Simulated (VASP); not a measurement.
Set up this calculation in VASP 6.6.1, as the native input.

```yaml
Task: single point
Functional: PBEsol
Potentials_or_basis: VASP PAW PBE potentials, release 64 (Be, K_sv, As)
Cutoff: 520 eV
k_mesh: 3 × 3 × 1
Occupations: methfessel-paxton, width 0.15 eV
Spin: no spin polarisation
Dipole_correction: no
Further_INCAR_settings: ALGO = Fast; EDIFF = 1e-06; NBANDS = 56
```

The structure of K7Be2As4 (a cell with a defect) lies in POSCAR:

```
K7Be2As4
1.0
    2.8598198400      4.9533532700     -0.0000009500
   -2.8598198400      4.9533532700     -0.0000009500
    0.0000000000     -6.6044676900     17.3179052700
Be K As
2 7 4
Direct
    0.0356417123     -0.0955808894     -0.0109964833
   -0.0403792396      0.0599067980      0.4907091756
    0.5713253997      0.7086854510      0.4268637633
    0.1572744412      0.2830680296      0.2997943075
    0.5501649000      1.2071737695      0.1543027074
    0.3547396683      0.4048127527      0.5581646608
    0.6979626873      0.5657001599      0.9820658986
    0.2271740772      0.1870890346      0.8223650708
    0.7814213712      0.7956708702      0.6804071459
    0.1493278065     -0.0857898015      0.1068101500
    0.8580338762      1.0225666182      0.3706915869
    0.0645442257      0.0902007370      0.6104598670
    0.9280222018      0.8818339776      0.8709678500
```

These files were run (other wordings do the same):

INCAR

```
SYSTEM = K7Be2As4
ALGO = Fast ; EDIFF = 1E-6
ENCUT = 520 ; GGA = PS
ISIF = 2 ; ISMEAR = 1
LASPH = .TRUE. ; LCHARG = .TRUE.
LELF = .TRUE. ; LREAL = .FALSE.
LVHAR = .TRUE. ; LWAVE = .FALSE.
NBANDS = 56 ; NELM = 100
PREC = Accurate ; SIGMA = 0.15
```

KPOINTS

```
k-points
0
G
  3 3 1
  0 0 0
```

Potentials or basis: VASP PAW PBE potentials, release 64 (Be, K_sv, As).

Command:

```console
$ cat potpaw_PBE.64/Be/POTCAR potpaw_PBE.64/K_sv/POTCAR potpaw_PBE.64/As/POTCAR > POTCAR
$ mpirun -np 1 vasp_std > vasp.out
```

It gave:

The pressure is -0.9 GPa. The largest force is 0.204 eV/Å and the band gap on the k mesh is none (metal or under the smearing width).

Caveat: the k mesh is coarse (spacing up to 0.43 Å⁻¹), so the values aren't converged; the PAW data sets were made with another functional, which shifts forces and pressure a little.

Wall time 13 min on 1 thread of Intel(R) Xeon(R) Platinum 8259CL CPU @ 2.50GHz (Skylake/Cascade Lake), with other jobs on the host, peak memory 0.69 GiB.
